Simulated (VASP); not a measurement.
# Cs3Ba under several levels and settings

Several runs on Cs3Ba, each with its own level, job or cell. The steps: relaxation of the start cell, reference run, relaxing cell and atoms (RPBE, cell strained) and a single point (BLYP + D3 + SOC, through ASE), changed input. The cell is invented: it takes the structure of a Materials Project entry for K3Ba (space group 221 there), with some of its atoms replaced by other elements, volume scaled by an estimate. It may not be a known or stable phase.

Program: VASP 6.6.1. Level of theory: PBE; plane waves and PAW (Ba_sv, Cs_sv), in the first sound run; inputs show where later runs differ. Results are calculated unless marked as measured.

This is a report of a sequence of runs, with most program output left out.

**1. The structure**

Before any relaxation, the start is as follows. It takes space group Pm-3m (No. 221, cubic). Conventional cell: a = 7.387 Å, b = 7.387 Å, c = 7.387 Å, α = 90.00°, β = 90.00°, γ = 90.00°. It derives from K3Ba. it takes the structure of a Materials Project entry for K3Ba (space group 221 there), with some of its atoms replaced by other elements, volume scaled by an estimate. Farther neighbours are not listed.

Coordinates:

```cif
data_structure
_symmetry_space_group_name_H-M 'P 1'
_symmetry_Int_Tables_number 1
_cell_length_a 7.3872
_cell_length_b 7.3872
_cell_length_c 7.3872
_cell_angle_alpha 90.000
_cell_angle_beta 90.000
_cell_angle_gamma 90.000
_cell_volume 403.12
loop_
_atom_site_label
_atom_site_type_symbol
_atom_site_fract_x
_atom_site_fract_y
_atom_site_fract_z
_atom_site_occupancy
Ba1 Ba 0.00000 0.00000 0.00000 1
Cs2 Cs 0.00000 0.50000 0.50000 1
Cs3 Cs 0.50000 0.00000 0.50000 1
Cs4 Cs 0.50000 0.50000 0.00000 1
```

**2. Relaxation of the start cell**

The start need not lie at this functional's minimum. ISIF = 3 frees volume, shape and positions, and EDIFFG sets the threshold on forces and stress at which the search stops. PBE, the usual starting point, adds the gradient of the density.

Contents of INCAR:

```
SYSTEM = Cs3Ba
PREC = Accurate
ENCUT = 400
EDIFF = 1E-06
NELM = 100
ISMEAR = -1
SIGMA = 0.05
LREAL = .FALSE.
ALGO = Normal
GGA = PE
LORBIT = 11
LWAVE = .FALSE.
LCHARG = .FALSE.
KPAR = 2
IBRION = 2
NSW = 60
ISIF = 3
EDIFFG = -0.01
```

Contents of POSCAR:

```
Cs3Ba
1.0
    7.3871610000      0.0000000000      0.0000000000
    0.0000000000      7.3871610000      0.0000000000
    0.0000000000      0.0000000000      7.3871610000
Ba Cs
1 3
Direct
    0.0000000000      0.0000000000      0.0000000000
    0.0000000000      0.5000000000      0.5000000000
    0.5000000000      0.0000000000      0.5000000000
    0.5000000000      0.5000000000      0.0000000000
```

Contents of KPOINTS:

```
Automatic mesh
0
Gamma
3 3 3
0 0 0
```

The projector-augmented-wave data sets are Ba_sv and Cs_sv (PBE family, release 64).

Run with:

```console
$ mpirun -np 2 vasp_std
```

Elapsed: 9.2 s, on 2 MPI ranks of Intel Xeon 6975P-C (Granite Rapids), shared host; peak memory 0.6 GiB.

This run has no spin polarisation. Its electron count is odd, so without a moment it is a metal by construction. The k-mesh is coarse for a metal. Harder data sets than Ba_sv exist (the GW ones), and pressures, volumes and forces can shift noticeably with them. The run keeps the 48 symmetry operations of its start, so it cannot find a distortion of lower symmetry.

Little changed from the start: no atom moved by 0.005 Å and no cell edge by 0.1 %.

Numbers from this step:

- electrons: 37
- bands: 22
- irreducible k-points: 4
- symmetry operations: 48
- free energy (TOTEN): -3.818 eV
- energy at zero smearing: -3.779 eV
- Fermi energy: 0.5587 eV
- pressure: 0.01280 GPa
- metallic: yes
- SCF cycles over all ionic steps: 11

It ends with forces that vanish by symmetry and a pressure of 0.01 GPa.

**3. Reference run**

A single point gives energy, forces and stress at these settings.

Edit INCAR of step 2 so:

```diff
@@ -14,5 +14,2 @@
 KPAR = 2
-IBRION = 2
-NSW = 60
-ISIF = 3
-EDIFFG = -0.01
+ISIF = 2
```

POSCAR is that of step 2.

KPOINTS is that of step 2.

Run with:

```console
$ mpirun -np 2 vasp_std
```

Wall time 9.8 s (2 MPI ranks); peak memory 0.6 GiB; 18 s of CPU time.

This step gave:

```yaml
scf_cycles: 11
```

The pressure is 0.01 GPa and the largest force 0.000 eV/Å.

**4. Relaxing cell and atoms (RPBE, cell strained)**

This step: RPBE, spin-polarised from a ferromagnetic start; plane waves and PAW (Ba_sv, Cs_sv); invented cell (VASP 6.6.1).

Properties are meant for the cell that this level of theory prefers, so cell and atoms are relaxed first (ISIF = 3) until forces and stress are small; EDIFFG sets the threshold. RPBE by itself binds more weakly than PBE and expands cells.

Contents of INCAR:

```
SYSTEM = Cs3Ba
PREC = Accurate
ENCUT = 400
EDIFF = 1E-06
NELM = 100
ISMEAR = -1
SIGMA = 0.02
LREAL = .FALSE.
ALGO = Normal
GGA = RP
ISPIN = 2
MAGMOM = 0.5 0 0 0
LORBIT = 11
LWAVE = .FALSE.
LCHARG = .FALSE.
KPAR = 2
IBRION = 2
NSW = 60
ISIF = 3
EDIFFG = -0.01
```

Contents of POSCAR:

```
Cs3Ba
1.0
    7.4098770000     -0.0584610000     -0.0270660000
   -0.0584610000      7.2676910000     -0.0213470000
   -0.0270660000     -0.0213470000      7.4862140000
Ba Cs
1 3
Direct
    0.0000000000      0.0000000000      0.0000000000
    0.0000000000      0.5000000000      0.5000000000
    0.5000000000      0.0000000000      0.5000000000
    0.5000000000      0.5000000000      0.0000000000
```

KPOINTS is that of step 3.

Run with:

```console
$ mpirun -np 2 vasp_std
```

Run time: 5.2 min. Hardware: 2 MPI ranks; peak memory 0.99 GiB; 10 min of CPU time.

The PAW data sets were made with PBE, which is usual practice but a small mismatch for other functionals. After so large a change of volume the plane waves of the start cell no longer fit, so the final stress carries a basis-set error. The run keeps the 2 symmetry operations of its start, so it cannot find a distortion of lower symmetry.

The steps of the relaxation:

```csv
step,energy less that of the first step (eV),largest force (eV/Å),pressure (GPa),volume (Å³)
1,0.0000,0.0000,0.28,403.12
2,-0.0154,0.0000,0.20,413.29
3,-0.0347,0.0000,0.00,444.83
4,-0.0346,0.0000,0.00,443.97
5,-0.0348,0.0000,0.00,443.92
6,-0.0351,0.0000,0.00,443.75
```

| cell as run | before | after | change |
| --- | --- | --- | --- |
| a (Å) | 7.410 | 7.649 | +3.2 % |
| b (Å) | 7.268 | 7.536 | +3.7 % |
| c (Å) | 7.486 | 7.698 | +2.8 % |
| α (°) | 90.33 | 90.01 | -0.4 % |
| β (°) | 90.42 | 90.03 | -0.4 % |
| γ (°) | 90.91 | 90.04 | -1.0 % |
| volume (Å³/atom) | 100.78 | 110.94 | +10.1 % |

The relaxed structure:

```xyz
4
Lattice="7.6490 -0.0022 -0.0022 -0.0031 7.5358 -0.0009 -0.0020 -0.0003 7.6984" Properties=species:S:1:pos:R:3 pbc="T T T"
Ba    0.0000    0.0000    0.0000
Cs   -0.0025    3.7677    3.8488
Cs    3.8235   -0.0013    3.8481
Cs    3.8230    3.7668   -0.0016
```

Numbers from this step:

```yaml
irreducible_k_points: 14
symmetry_operations: 2
free_energy_toten: -3.275 eV
energy_at_zero_smearing: -3.274 eV
fermi_energy: 0.4271 eV
pressure: 0.001928 GPa
moment_of_the_cell_from_the_last_line_of_the_log: 1.121 μB
scf_cycles_over_all_ionic_steps: 73
```

Spin moment in the PAW sphere by atom:

```
atom  spin moment in the PAW sphere (μB)
 Ba1                              0.0780
 Cs2                              0.0130
 Cs3                              0.0120
 Cs4                              0.0130
```

It ends with forces that vanish by symmetry and a pressure of 0.00 GPa.

**5. A single point (BLYP + D3 + SOC, through ASE), changed input**

This step: BLYP with D3, spin-orbit coupling; plane waves and PAW (Ba_sv, Cs_sv); invented cell (VASP 6.6.1).

A single point gives energy, forces and stress at these settings. BLYP comes from molecular chemistry and underbinds dense solids. A dispersion term adds the long-range attraction that semilocal functionals lack. D3 makes the C6 coefficients depend on coordination; zero damping switches the term off at short range. Spin-orbit coupling needs spinors and the noncollinear program, where each band holds one electron. Some settings are moved from the usual, to see what they do.

Contents of run.py:

```python
import numpy as np
from ase.calculators.vasp import Vasp
from ase.io import read
from ase.dft.bandgap import bandgap

atoms = read('structure.vasp')

calc = Vasp(
    xc='blyp',
    pp='PBE',
    prec='Accurate',
    encut=400,
    ediff=1e-06,
    nelm=100,
    ismear=1,
    sigma=0.1,
    lreal=False,
    algo='Normal',
    ivdw=11,
    vdw_s6=1.0,
    vdw_s8=1.682,
    vdw_sr=1.094,
    lnoncollinear=True,
    nbands=48,
    gga_compat=False,
    lasph=True,
    lsorbit=True,
    lorbit=11,
    lwave=False,
    lcharg=False,
    kpar=2,
    isif=2,
    pp_version='64',
    setups={'Ba': '_sv', 'Cs': '_sv'},
    kpts=(4, 4, 4),
    gamma=True,
    txt='vasp.out',
    custom={'VDW_SR8': '1', 'MAGMOM': '0 0 0 0 0 0 0 0 0 0 0 0'},
)
atoms.calc = calc

print("energy (eV):", round(atoms.get_potential_energy(), 6))
print("Fermi level (eV):", round(calc.get_fermi_level(), 4))
print("forces (eV/A):")
print(np.round(atoms.get_forces(), 4))
print("stress (GPa, Voigt, tension positive):", np.round(atoms.get_stress() * 160.21766, 3))
gap, p1, p2 = bandgap(calc, direct=False)
print("gap on the mesh (eV):", round(gap, 4))
```

Contents of structure.vasp:

```
Cs3Ba
1.0
    7.3871610000      0.0000000000      0.0000000000
    0.0000000000      7.3871610000      0.0000000000
    0.0000000000      0.0000000000      7.3871610000
Ba Cs
1 3
Direct
    0.0000000000      0.0000000000      0.0000000000
    0.0000000000      0.5000000000      0.5000000000
    0.5000000000      0.0000000000      0.5000000000
    0.5000000000      0.5000000000      0.0000000000
```

Run with:

```console
$ export ASE_VASP_COMMAND="mpirun -np 2 vasp_ncl"
$ python run.py
```

Run time: 3 min. Hardware: 2 MPI ranks; peak memory 1.7 GiB.

Dispersion corrections of this kind ignore metallic screening and tend to overbind metals.

Numbers from this step:

* SCF cycles: 15
* bands: 48
* irreducible k-points: 10
* symmetry operations: 48
* free energy (TOTEN): -3.902 eV
* energy at zero smearing: -3.903 eV
* Fermi energy: 1.082 eV
* pressure: 0.2783 GPa

On-site spin-orbit energy by atom:

| atom | on-site spin-orbit energy (eV) |
| --- | --- |
| Ba1 | -0.394 |
| Cs2 | -0.329 |
| Cs3 | -0.329 |
| Cs4 | -0.329 |

The pressure is 0.28 GPa and the largest force 0.000 eV/Å.

**6. Summary of results**

- relaxed volume (PBE, 3×3×3 mesh): 100.8 Å³/atom
- relaxed conventional cell a, b, c (PBE, 3×3×3 mesh): 7.387, 7.387, 7.387 Å
- space group after relaxing, within 0.02 Å (held by the run) (PBE, 3×3×3 mesh): Pm-3m (No. 221)
- pressure (PBE, 3×3×3 mesh): 0.0128 GPa
- relaxed volume (RPBE, 3×3×3 mesh, cell strained, ferromagnetic start): 110.9 Å³/atom
- relaxed conventional cell a, b, c (RPBE, 3×3×3 mesh, cell strained, ferromagnetic start): 7.536, 7.649, 7.698 Å
- space group after relaxing, within 0.02 Å (lengths above averaged to it): Pmmm (No. 47)

What this shows: Total energies from different functionals or data sets have different zeros and can't be compared. Relaxing cell and atoms (RPBE, cell strained): The cell grew by 10.1 % in volume. Relaxing cell and atoms (RPBE, cell strained): Of the spin moment in the PAW sphere by atom, the largest in size is 0.0780 μB, on Ba1. A single point (BLYP + D3 + SOC, through ASE), changed input: Of the on-site spin-orbit energy by atom, the largest in size is -0.394 eV, on Ba1; means by element: Ba -0.394, Cs -0.329. The k-sampling is coarse for a metal, so the Fermi level, moments, pressures and the shape of the cell carry errors. With an odd electron count and no spin the cell is a metal by construction. No search among competing phases was made. All values are for a static lattice at zero temperature.

[Lines on the potential files, build, host, timing and source positions are cut from VASP's logs without a mark.]

[Logs are printed without paths, hosts, clocks, repeated set-up lines and the standing remarks that a program may print on its own settings, such as how far it seeks lower states.]

[Hosts, paths, dates, database ids (printed as entryN), source tags and the programs' standing remarks are cut or masked in the printed files.]

[A measured line is paired with the nearest computed mode of its activity, which favours agreement.]

[In band tables of VASP the shares of atoms and orbitals are scaled to a sum of 1 inside the atoms' spheres.]
